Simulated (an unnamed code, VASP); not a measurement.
# CaSb3 in two plane-wave programs

One calculation is typed for both programs; each brings its own data sets and cutoff. How far apart do they land?

Calculated with the unnamed code; plane waves, with VASP 6.6.1 beside it; single point at LDA.

### Step 1. The starting structure

The cell holds 8 atoms: 6 Sb and 2 Ca. Its edges and angles: a = 4.271 Å, b = 4.697 Å, c = 24.111 Å, α = 90.0°, β = 90.0°, γ = 90.0°. It derives from CaSb2. The (0 0 1) slab of CaSb2, cut from the database cell (so at first; earlier steps may have moved the atoms). Vacuum lies along c.

### Step 2. The unnamed code: single point, LDA

The unnamed code runs on its default PAW (the set named soft_2) files.

With cell and atoms fixed, the geometry can't cause a difference; cores, projectors, grids and the points listed under the comparison can.

Contents of input.yaml:

```yaml
crystal:
  lattice:
    - [4.27080391, 0.0, 0.0]
    - [0.0, 4.6967320623, 0.0]
    - [0.0, 0.0, 24.1108347405]
  atoms:
    - { symbol: Sb, position: [0.25, 0.77595605, 0.31106347] }
    - { symbol: Sb, position: [0.75, 0.35991203, 0.32522855] }
    - { symbol: Sb, position: [0.25, 0.35245095, 0.45745646] }
    - { symbol: Sb, position: [0.75, 0.2849793803, 0.5428101708] }
    - { symbol: Sb, position: [0.25, 0.2905466049, 0.6583162097] }
    - { symbol: Sb, position: [0.75, 0.8848009314, 0.6695426333] }
    - { symbol: Ca, position: [0.75, 0.85288068, 0.42281479] }
    - { symbol: Ca, position: [0.25, 0.7933102918, 0.5622519895] }
hamiltonian:
  xc: lda
  pseudopotentials: { kind: paw }
kpoints:
  mp_grid: { grid: [4, 3, 1] }
scf:
  occupations: { method: gaussian, width: 0.05 }
  n_extra_bands: 6
efield:
  axis: 3
  dipole_correction: true
  ramp_width: 0.04
output:
  forces: true
  eigenvalues: true
  write_density: true
  write_potential: true
  elf: true
  volumetric_format: npy
```

Launch:

```sh
dft run input.yaml --threads 4 --pin off --max-ram 9216MiB --backend cpu --events-out ev --progress --plain --runs-dir out
```

Numbers of over 12 decimals in the logs are rounded to 6 here.

Output:

```text
scf.n_extra_bands = 6 over 55 filled bands (N_el = 110.0): the run solves 61 bands
Engine: dft, aarch64-unknown-linux-gnu
Pseudopotentials: kind: paw
Pseudopotential: Sb, paw, valence charge 15, recommended cutoff 420 eV (normal), Sb.paw
Pseudopotential: Ca, paw, valence charge 10, recommended cutoff 420 eV (normal), Ca.paw
Functional definition: SPW92
  exchange = slater_x
  correlation = pw_c
Crystal: 8 atoms, lattice volume = 483.635 Å³
Basis set: ecut = 420 eV, 9465 PW (Γ)
Bands: 61, of which v1, the nominal top of the filled ones, is band 55 counted from 1 (54 counted from 0)
Symmetry: 2 space group operations
Space group: Pm (ITA 6), of the structure as read, at distance tolerance 7.8e-5 Å
k-points: 6 of 12 (time reversal used)
Non-local potential: Sb, projectors of the file, l = 0: 2, l = 1: 2, l = 2: 2, l = 3: 2
Non-local potential: Ca, projectors of the file, l = 0: 3, l = 1: 2, l = 2: 2
PAW form: soft (Blöchl's): semilocal exchange-correlation on the pseudo side does not see the compensation charge
PAW frozen core: Sb, regenerated for the run's functional, and the local potential with it (the file was generated under x = pbe(κ = 0.804, μ = 0.219515), c = pbe(β = 0.066725))
PAW frozen core: Ca, regenerated for the run's functional, and the local potential with it (the file was generated under x = pbe(κ = 0.804, μ = 0.219515), c = pbe(β = 0.066725))
PAW one-centre angular grid: Sb, 590 points (default); XC on 64 Gauss nodes
PAW one-centre angular grid: Ca, 110 points (default); XC on 64 Gauss nodes
Initial density: superposition of atomic densities (neutral atoms: chi_scale 0, normalization atom), corrected by the library's trained network
Initial wavefunctions: pseudopotential atomic-orbital guess
Functional: x = slater, c = lda
SCF iter   1: F=—  HF=-41562.767904 eV  |F-HF|=—  |Δ(HF+E_count)|=         —  Δρ=4.80e-3  dr2=9.62e-2  ethr=1.77e-3  p=0.017 e·Å  D=6.21e-3 V/Å  ΔV_dip=-0.15 eV  dr2_dipole=1.47e-2  V_vac-E_F(+/−)=5.01/5.16 eV  ⟨swp⟩=13.3  Hψ=1923  notcnv=0  defer=1
efield: sawtooth ramp at fractional position 0.9703 (placed from the atoms, in the widest stretch of the axis that holds none; the zero of the levels goes with the place), width 0.0400; the density the first Hamiltonian is built on has a dipole p = 0.017 e·Å; the dipole correction subtracts the counter field D = 6.21e-3 V/Å, which shifts the + side's vacuum level by -0.15 eV against the − side's; the planar-averaged density in the ramp window peaks in size at 8.5e-6 e/Å³
preconditioner: auto → LDOS  [insulator: Δε(μ)=0.073 eV  Ē_g=6.160 eV  σ=0.050 eV  W_gap=0.69  n_scr=84 (ndim 8)  ℏωp=9.8 eV  f_vac=0.489  D(μ)=5.14/eV (n_scr^D=16)  ε∞_Penn≈3.6  β→1.0]
SCF iter   2: F=—  HF=-41562.755743 eV  |F-HF|=—  |Δ(HF+E_count)|=   1.22e-2  Δρ=1.93e-3  dr2=2.19e-2  ethr=8.74e-5  p=0.014 e·Å  D=5.22e-3 V/Å  ΔV_dip=-0.13 eV  dr2_dipole=1.90e-3  V_vac-E_F(+/−)=5.01/5.14 eV  ⟨swp⟩=3.0  Hψ=800  notcnv=0  defer=7
SCF iter   3: F=—  HF=-41562.749097 eV  |F-HF|=—  |Δ(HF+E_count)|=   6.65e-3  Δρ=6.49e-4  dr2=5.18e-3  ethr=1.99e-5  p=0.013 e·Å  D=5.01e-3 V/Å  ΔV_dip=-0.12 eV  dr2_dipole=5.41e-5  V_vac-E_F(+/−)=5.01/5.13 eV  ⟨swp⟩=2.0  Hψ=700  notcnv=0  defer=7
SCF iter   4: F=—  HF=-41562.748141 eV  |F-HF|=—  |Δ(HF+E_count)|=   9.56e-4  Δρ=1.65e-4  dr2=4.27e-4  ethr=4.71e-6  p=0.013 e·Å  D=4.83e-3 V/Å  ΔV_dip=-0.12 eV  dr2_dipole=7.89e-5  V_vac-E_F(+/−)=5.00/5.11 eV  ⟨swp⟩=2.0  Hψ=633  notcnv=0  defer=7
SCF iter   5: F=—  HF=-41562.748107 eV  |F-HF|=—  |Δ(HF+E_count)|=   3.41e-5  Δρ=5.85e-5  dr2=6.10e-5  ethr=3.89e-7  p=0.013 e·Å  D=4.78e-3 V/Å  ΔV_dip=-0.12 eV  dr2_dipole=6.18e-7  V_vac-E_F(+/−)=5.00/5.11 eV  ⟨swp⟩=2.0  Hψ=635  notcnv=0  defer=7
SCF iter   6: F=—  HF=-41562.748254 eV  |F-HF|=—  |Δ(HF+E_count)|=   1.47e-4  Δρ=1.97e-5  dr2=1.07e-5  ethr=5.55e-8  p=0.013 e·Å  D=4.82e-3 V/Å  ΔV_dip=-0.12 eV  dr2_dipole=6.98e-8  V_vac-E_F(+/−)=4.99/5.11 eV  ⟨swp⟩=2.0  Hψ=639  notcnv=0  defer=7
SCF iter   7: F=—  HF=-41562.748254 eV  |F-HF|=—  |Δ(HF+E_count)|=   7.77e-7  Δρ=8.80e-6  dr2=1.87e-6  ethr=9.74e-9  p=0.013 e·Å  D=4.85e-3 V/Å  ΔV_dip=-0.12 eV  dr2_dipole=6.29e-7  V_vac-E_F(+/−)=4.99/5.11 eV  ⟨swp⟩=2.0  Hψ=392  notcnv=0  defer=7
SCF iter   8: F=—  HF=-41562.748254 eV  |F-HF|=—  |Δ(HF+E_count)|=   1.20e-7  Δρ=3.27e-6  dr2=2.23e-7  ethr=1.70e-9  p=0.013 e·Å  D=4.88e-3 V/Å  ΔV_dip=-0.12 eV  dr2_dipole=4.61e-8  V_vac-E_F(+/−)=4.99/5.11 eV  ⟨swp⟩=2.0  Hψ=629  notcnv=0  defer=7
SCF iter   9: F=-41562.748254 eV  HF=-41562.748254 eV  |F-HF|=3.02e-8  |Δ(HF+E_count)|=   3.74e-9  Δρ=1.17e-6  dr2=2.87e-8  ethr=9.09e-11  p=0.013 e·Å  D=4.89e-3 V/Å  ΔV_dip=-0.12 eV  dr2_dipole=1.27e-8  V_vac-E_F(+/−)=4.99/5.11 eV  ⟨swp⟩=19.5  Hψ=3048  notcnv=0
SCF 1 converged in 9 iterations: F = -41562.748254 eV  dr2 = 2.87e-8
  greatest PAW one-centre occupation: 0.998 electrons in one spin orbital (limit 2), on the Sb atom at site 3 (counted from 0), in its partial waves of l = 2
WARN: The output density's exchange-correlation potential varies sharply where the density is thin. Do not read a vacuum level from v_tot or v_xc, or from such a field of the output density. On a cell that repeats whose density bears no net charge and no dipole along the vacuum's axis use v_es (v_loc + v_h of the components); under efield.dipole_correction with no amplitude use v_es + v_field, which holds any externa [...]
SCF converged after 9 iterations
Free energy (F): -41562.748254 eV
Harris-Foulkes:  -41562.748254 eV  (|F-HF|=3.02e-8)
Internal energy: -41562.741726 eV  (E = F + TS)
E sigma→0 (E₀):  -41562.744990 eV
Entropy (-TS):   -0.006527 eV (-0.816 meV/atom)
Fermi energy:    1.807650 eV
Dipole field:    D = 0.004988 V/Å  (p = 0.013332 e·Å, saw-weighted, corrected)
Work function:   Φ+ = 4.9885 eV   Φ− = 5.1088 eV
Levels:          The Fermi level and band energies are counted from a zero that moves with the ramp; work functions are not
--- Per-component energies (eV) ---
  E_band       = -2100.682422
  E_kinetic    = 1805.319837
  E_local      = -73778.153433  (includes V_loc(G=0)·N_el)
  E_nonlocal   = 2331.496549
  E_hartree    = 35783.908556
  E_xc         = -1097.465951
  E_vxc        = -923.736020  (∫ρ·V_xc dr)
  E_paw        = -28191.821604  (= ΣΔE_a)
  E_vpaw       = -3103.367019  (= ΣTr[D̂ρ^β])
  E_aug_tail   = -0.000023  (compensation charges beyond the density's cutoff)
  E_efield     = 0.000033  (sawtooth field / dipole correction)
  E_vefield    = -0.046069  (∫n·V_field dr)
  E_ewald      = 21580.055037
  E_core_change = 3.919273  (= ΣΔE_core)
  E_smearing   = -0.006527  (= −TS)
  E_closure    = 0.000000  (closes the sum)
  Σ components = -41562.748254   (vs F -41562.748254, Δ=0.00e0)
--- Forces (eV/Å), atoms counted from 1 ---
  atom   1  Sb     0.00000000    -0.35867599     0.34785803
  atom   2  Sb     0.00000000     0.41248779     0.04862430
  atom   3  Sb     0.00000000    -0.11267029    -0.28647573
  atom   4  Sb     0.00000000     0.01451513    -0.02653650
  atom   5  Sb     0.00000000    -0.05283248     0.00325466
  atom   6  Sb     0.00000000     0.03868198    -0.01743639
  atom   7  Ca     0.00000000     0.06530653    -0.09061561
  atom   8  Ca     0.00000000    -0.00681094     0.02120724
  max |Σ_I F_I| component: 1.20e-4 eV/Å
--- Band table (eV; the first three rows and the last of 6) ---
  k-point 0: bands = [... 51 lower, -0.0105, 0.9260, 1.4680, 1.8388, 2.4359, 3.2100, 3.2760, 3.5616, ... 2 higher]
  k-point 1: bands = [... 51 lower, 0.5597, 1.1258, 1.6613, 1.7753, 2.3547, 2.3572, 2.6620, 3.4884, ... 2 higher]
  k-point 2: bands = [... 51 lower, 0.1400, 0.4415, 1.2665, 1.8561, 2.0003, 3.0928, 3.2480, 3.5078, ... 2 higher]
  k-point 5: bands = [... 51 lower, -0.4822, 0.6082, 0.6840, 1.2686, 1.2771, 3.6249, 3.7436, 4.4058, ... 2 higher]
```

The job ended after 5.7 s (4 threads of Arm Neoverse V2, shared host; peak memory 0.9 GiB; 22 s of CPU time).

### Step 3. VASP: single point, LDA

The same cell, functional (in two slightly different forms), mesh and smearing now go to VASP, with its own data sets and cutoff.

Lines of VASP's logs that name or quote its potential files are left out.

Contents of INCAR:

```
SYSTEM = CaSb3
PREC = Normal
ENCUT = 300
EDIFF = 1E-06
NELM = 120
ISMEAR = 0
SIGMA = 0.05
LREAL = .FALSE.
ALGO = Fast
GGA = CA
NBANDS = 43
LORBIT = 11
LWAVE = .FALSE.
LCHARG = .TRUE.
IDIPOL = 3
LDIPOL = .TRUE.
DIPOL = 0.5 0.5 0.494
LVHAR = .TRUE.
LVACPOTAV = .TRUE.
LELF = .TRUE.
NEDOS = 1500
```

Contents of POSCAR:

```
CaSb3
1.0
    4.2708039100      0.0000000000      0.0000000000
    0.0000000000      4.6967320623      0.0000000000
    0.0000000000      0.0000000000     24.1108347405
Sb Ca
6 2
Direct
    0.2500000000      0.7759560500      0.3110634700
    0.7500000000      0.3599120300      0.3252285500
    0.2500000000      0.3524509500      0.4574564600
    0.7500000000      0.2849793803      0.5428101708
    0.2500000000      0.2905466049      0.6583162097
    0.7500000000      0.8848009314      0.6695426333
    0.7500000000      0.8528806800      0.4228147900
    0.2500000000      0.7933102918      0.5622519895
```

Contents of KPOINTS:

```
Automatic mesh
0
Gamma
4 3 1
0 0 0
```

PAW data sets: Sb and Ca_pv (LDA family, release 64).

Launch:

```sh
mpirun -np 2 vasp_std
```

Output:

```text
[banner, memory and clock lines left out]
running    2 mpi-ranks, on    1 nodes
 distrk:  each k-point on    2 cores,    1 groups
 distr:  one band on    1 cores,    2 groups

 POSCAR found type information on POSCAR SbCa
 POSCAR found :  2 types and       8 ions
 LDA part: xc-table for (Slater(with rela. corr.)+CA(PZ))
 , standard interpolation
|                                                                             |
|           W    W    AA    RRRRR   N    N  II  N    N   GGGG   !!!           |
|           W    W   A  A   R    R  NN   N  II  NN   N  G    G  !!!           |
|           W    W  A    A  R    R  N N  N  II  N N  N  G       !!!           |
|           W WW W  AAAAAA  RRRRR   N  N N  II  N  N N  G  GGG   !            |
|           WW  WW  A    A  R   R   N   NN  II  N   NN  G    G                |
|           W    W  A    A  R    R  N    N  II  N    N   GGGG   !!!           |
|                                                                             |
|     The number of bands has been changed from the values supplied in        |
|     The orbitals not found in the WAVECAR file will be initialized with     |
|     random numbers, which is usually adequate. For correlated               |
|     calculations, however, you should redo the groundstate calculation.     |
|     I found NBANDS = 43. Now, NBANDS = 44.                                  |
|                                                                             |

 POSCAR, INCAR and KPOINTS ok, starting setup
 FFT: planning ... GRIDC
 FFT: planning ... GRID_SOFT
 FFT: planning ... GRID
 WAVECAR not read
 entering main loop
       N       E                     dE             d eps       ncg     rms          rms(c)
DAV:   1     0.359200740775E+03    0.35920E+03   -0.10736E+04   688   0.704E+02
DAV:   2     0.286779001202E+02   -0.33052E+03   -0.31312E+03   540   0.281E+02
DAV:   3    -0.311528027517E+02   -0.59831E+02   -0.57858E+02   744   0.970E+01
DAV:   4    -0.360126819752E+02   -0.48599E+01   -0.48325E+01   752   0.326E+01
DAV:   5    -0.363007682999E+02   -0.28809E+00   -0.28803E+00   832   0.793E+00    0.597E+00
RMM:   6    -0.360419686818E+02    0.25880E+00   -0.37185E-01   941   0.302E+00    0.343E+00
RMM:   7    -0.373743806252E+02   -0.13324E+01   -0.25574E-01   962   0.171E+00    0.320E+00
RMM:   8    -0.360098531877E+02    0.13645E+01   -0.13283E-01   993   0.137E+00    0.871E-01
RMM:   9    -0.359724895225E+02    0.37364E-01   -0.16652E-02   971   0.645E-01    0.258E-01
RMM:  10    -0.359693630215E+02    0.31265E-02   -0.39930E-03   996   0.293E-01    0.148E-01
RMM:  11    -0.359691554502E+02    0.20757E-03   -0.18333E-03  1008   0.171E-01    0.643E-02
RMM:  12    -0.359694577160E+02   -0.30227E-03   -0.60937E-04   996   0.971E-02    0.251E-02
RMM:  13    -0.359696251117E+02   -0.16740E-03   -0.16425E-04  1017   0.518E-02    0.152E-02
RMM:  14    -0.359699376729E+02   -0.31256E-03   -0.89585E-05   907   0.305E-02    0.105E-02
RMM:  15    -0.359700255400E+02   -0.87867E-04   -0.40796E-05   940   0.197E-02    0.503E-03
RMM:  16    -0.359701225266E+02   -0.96987E-04   -0.22246E-05   851   0.139E-02    0.281E-03
RMM:  17    -0.359701461147E+02   -0.23588E-04   -0.98591E-06   822   0.887E-03    0.167E-03
RMM:  18    -0.359701725106E+02   -0.26396E-04   -0.43263E-06   725   0.772E-03    0.119E-03
RMM:  19    -0.359701882646E+02   -0.15754E-04   -0.22098E-06   699   0.676E-03    0.121E-03
RMM:  20    -0.359702021845E+02   -0.13920E-04   -0.12403E-06   664   0.623E-03    0.577E-04
RMM:  21    -0.359702092838E+02   -0.70993E-05   -0.11012E-06   646   0.643E-03    0.297E-04
RMM:  22    -0.359702154399E+02   -0.61561E-05   -0.12080E-06   610   0.641E-03    0.170E-04
RMM:  23    -0.359702172890E+02   -0.18491E-05   -0.65135E-07   537   0.427E-03    0.130E-04
RMM:  24    -0.359702174992E+02   -0.21026E-06   -0.54363E-07   493   0.427E-03
|                                                                             |
|           W    W    AA    RRRRR   N    N  II  N    N   GGGG   !!!           |
|           W    W   A  A   R    R  NN   N  II  NN   N  G    G  !!!           |
|           W    W  A    A  R    R  N N  N  II  N N  N  G       !!!           |
|           W WW W  AAAAAA  RRRRR   N  N N  II  N  N N  G  GGG   !            |
|           WW  WW  A    A  R   R   N   NN  II  N   NN  G    G                |
|           W    W  A    A  R    R  N    N  II  N    N   GGGG   !!!           |
|                                                                             |
|     Did not find any points to average over, which means that no vacuum     |
|     field-free region was found. Please increase the size of  your cell     |
|     in the dimension of the dipole correction to obtain accurate            |
|     workfunction values.                                                    |
|                                                                             |

   1 F= -.35970217E+02 E0= -.35966873E+02  d E =-.668894E-02
```

(Part 1 of 2 ends here.)

[Lines on the potential files, build, host, timing and source positions are cut from VASP's logs without a mark.]

[Logs are printed without paths, hosts, clocks, repeated set-up lines and the standing remarks that a program may print on its own settings, such as how far it seeks lower states.]

[Hosts, paths, dates, database ids (printed as entryN), source tags and the programs' standing remarks are cut or masked in the printed files.]
